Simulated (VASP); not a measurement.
# LiGdSe2 (R-3m) in VASP: further runs, part 2 of 2

VASP 6.6.1. The steps go on from the part before.

## (4) Single point, PBEsol, collinear spin, ferromagnetic start

Contents of INCAR:

```
  ALGO = Normal
  EDIFF = 1E-6
  ENCUT = 520
  GGA = PS
  ISIF = 2
  ISMEAR = -1
  ISPIN = 2
  LASPH = True
  LCHARG = False
  LMAXMIX = 6
  LORBIT = 11
  LREAL = False
  LWAVE = False
  MAGMOM = 0 9.45 0 0
  NBANDS = 28
  NELM = 150
  NUPDOWN = 9.45
  PREC = Accurate
  SIGMA = 0.05
```

Contents of KPOINTS:

```
k-points
0
Gamma
  6 6 6
```

Contents of POSCAR:

```
LiGdSe2
1.0
    2.0517402650      1.1845727943      6.4627941363
   -2.0517402650      1.1845727943      6.4627941363
    0.0000000000     -2.3691455886      6.4627941363
Li Gd Se
1 1 2
Direct
    0.5000000000      0.5000000000      0.5000000000
    0.0000000000      0.0000000000      0.0000000000
    0.7516470200      0.7516470200      0.7516470200
    0.2483529800      0.2483529800      0.2483529800
```

Potentials or basis: VASP PAW PBE potentials, release 64 (Li_sv, Gd, Se).

Started as:

```bash
> cat potpaw_PBE.64/Li_sv/POTCAR potpaw_PBE.64/Gd/POTCAR potpaw_PBE.64/Se/POTCAR > POTCAR
> mpirun -np 1 vasp_std > vasp.out
```

OUTCAR:

```text
EDIFF = 1E-6
   ENCUT = 520
   GGA = PS
   ISIF = 2
   ISMEAR = -1
   ISPIN = 2
   LASPH = True
   LORBIT = 11
   LREAL = False
   NELM = 150
   NUPDOWN = 9.45
   PREC = Accurate

 ion  position               nearest neighbor table
   1  0.500  0.500  0.500-
   2  0.000  0.000  0.000-   3 2.89   4 2.89   3 2.89   3 2.89   4 2.89   4 2.89
   3  0.752  0.752  0.752-   2 2.89   2 2.89   2 2.89
   4  0.248  0.248  0.248-   2 2.89   2 2.89   2 2.89

  LATTYP: Found a trigonal (rhomboedric) cell.
 ALAT       =     6.8833537515
 COS(alpha) =     0.8223052570

  Lattice vectors:

 A1 = (   2.0517402650,   1.1845727943,   6.4627941363)
 A2 = (  -2.0517402650,   1.1845727943,   6.4627941363)
 A3 = (   0.0000000000,  -2.3691455886,   6.4627941363)

Analysis of symmetry for initial positions (statically):
=====================================================================
[... 1696 lines left out ...]
  Direction    XX          YY          ZZ          XY          YZ          ZX
  --------------------------------------------------------------------------------------
  -------------------------------------------------------------------------------------
  Total       -0.7619846     -0.7619846      0.0718248      0.0000000      0.0000000      0.0000000
  in kB      -12.9539156    -12.9539156      1.2210382      0.0000000      0.0000000      0.0000000
  external PRESSURE =      -8.2289310 kB  Pullay stress =       0.0000000 kB

 VOLUME and BASIS-vectors are now :
 -----------------------------------------------------------------------------
  energy-cutoff  :      520.00
  volume of cell :       94.24
      direct lattice vectors                 reciprocal lattice vectors
     2.051740265  1.184572794  6.462794136     0.243695563  0.140697699  0.051577279
    -2.051740265  1.184572794  6.462794136    -0.243695563  0.140697699  0.051577279
     0.000000000 -2.369145589  6.462794136     0.000000000 -0.281395398  0.051577279

 POSITION                                       TOTAL-FORCE (eV/Angst)
 -----------------------------------------------------------------------------------
      0.00000      0.00000      9.69419         0.000000      0.000000     -0.000000
      0.00000      0.00000      0.00000        -0.000000     -0.000000     -0.000000
      0.00000      0.00000     14.57322        -0.000000      0.000000      0.753751
      0.00000      0.00000      4.81516        -0.000000      0.000000     -0.753751
 -----------------------------------------------------------------------------------
    total drift:                               -0.000000     -0.000000      0.000000

  FREE ENERGIE OF THE ION-ELECTRON SYSTEM (eV)
  ---------------------------------------------------
  free  energy   TOTEN  =       -24.5904832675 eV

  energy  without entropy=      -24.5569471240  energy(sigma->0) =      -24.57371520

 total charge

# of ion       s       p       d       f       tot
--------------------------------------------------
    1        2.006   0.034   0.000   0.000   2.040
    2        2.021   5.563   0.719   6.942  15.244
    3        1.460   2.322   0.029   0.000   3.810
    4        1.460   2.322   0.029   0.000   3.810
--------------------------------------------------
tot          6.947  10.240   0.776   6.942  24.905

 magnetization (x)

# of ion       s       p       d       f       tot
--------------------------------------------------
    1       -0.000  -0.000   0.000   0.000  -0.000
    2        0.001  -0.056   0.433   6.879   7.257
    3        0.008   0.341   0.021   0.000   0.371
    4        0.008   0.341   0.021   0.000   0.371
--------------------------------------------------
tot          0.017   0.627   0.475   6.879   7.998
```

OSZICAR:

```text
N       E                     dE             d eps       ncg     rms          rms(c)
DAV:   1     0.239525570115E+03    0.23953E+03   -0.12473E+04  5244   0.474E+03
DAV:   2     0.183107400736E+02   -0.22121E+03   -0.20450E+03  5396   0.618E+02
DAV:   3    -0.178986270461E+02   -0.36209E+02   -0.35554E+02  5796   0.137E+02
DAV:   4    -0.219856881871E+02   -0.40871E+01   -0.40517E+01  7140   0.355E+01
DAV:   5    -0.223435254659E+02   -0.35784E+00   -0.35697E+00  5992   0.106E+01    0.350E+01
DAV:   6    -0.246093547227E+02   -0.22658E+01   -0.10875E+01  5256   0.106E+02    0.546E+01
DAV:   7    -0.245591953530E+02    0.50159E-01   -0.84043E-01  6648   0.941E+00    0.456E+01
DAV:   8    -0.245679571896E+02   -0.87618E-02   -0.10396E-01  5480   0.111E+01    0.237E+01
DAV:   9    -0.245947435032E+02   -0.26786E-01   -0.16818E-01  5840   0.833E+00    0.839E+00
DAV:  10    -0.245889721865E+02    0.57713E-02   -0.27961E-02  6308   0.116E+00    0.349E+00
DAV:  11    -0.245901910156E+02   -0.12188E-02   -0.29000E-03  6328   0.107E+00    0.235E+00
DAV:  12    -0.245905532755E+02   -0.36226E-03   -0.11601E-03  6216   0.562E-01    0.113E+00
DAV:  13    -0.245904677878E+02    0.85488E-04   -0.54734E-04  5592   0.792E-01    0.444E-01
DAV:  14    -0.245904836929E+02   -0.15905E-04   -0.16469E-04  6520   0.189E-01    0.243E-01
DAV:  15    -0.245904828907E+02    0.80216E-06   -0.19148E-05  6664   0.718E-02    0.160E-01
DAV:  16    -0.245904832675E+02   -0.37680E-06   -0.41498E-06  4544   0.447E-02
   1 F= -.24590483E+02 E0= -.24573715E+02  d E =-.335361E-01  mag=     9.4500
```

stdout:

```text
POSCAR found type information on POSCAR LiGdSe
 POSCAR found :  3 types and       4 ions
 scaLAPACK will be used
 -----------------------------------------------------------------------------
|                                                                             |
|                                                                             |
|     You enforced a specific xc type in the INCAR file but a different       |
|     I HOPE YOU KNOW WHAT YOU ARE DOING!                                     |
|                                                                             |
 -----------------------------------------------------------------------------

 LDA part: xc-table for (Slater+PW92), standard interpolation
 POSCAR, INCAR and KPOINTS ok, starting setup
 FFT: planning ... GRIDC
 FFT: planning ... GRID_SOFT
 FFT: planning ... GRID
 WAVECAR not read
 entering main loop
```

Wall time 14 min (1 thread of AMD EPYC 7R32 (Zen 2), shared host); peak memory 0.57 GiB.

What came out:

```
Free energy                                           : -24.5905 eV
Largest force                                         : 0.754 eV/Å
Net moment                                            : 9.45 μB per cell
Site moments                                          : Li -0.00; Gd +7.26; Se +0.37 μB
Valence electrons inside the program's atomic spheres : Li 2.04; Gd 15.24; Se 3.81
```

Forces on the atoms (eV/Å):
```
Li   0.000  0.000  0.000
Gd   0.000  0.000  0.000
Se   0.000  0.000  0.754
Se   0.000  0.000 -0.754
```

Caveat: the cutoff is under 1.25 times the usual one of these potentials, so pressure, stress and relaxed cells hold a basis-set (Pulay) error; the PAW data sets were made with another functional, which shifts forces and pressure a little; the total moment is fixed, so each spin has its own Fermi level and the state may be an excited one; a cell with one magnetic atom can't hold antiferromagnetic order, which such compounds often take.
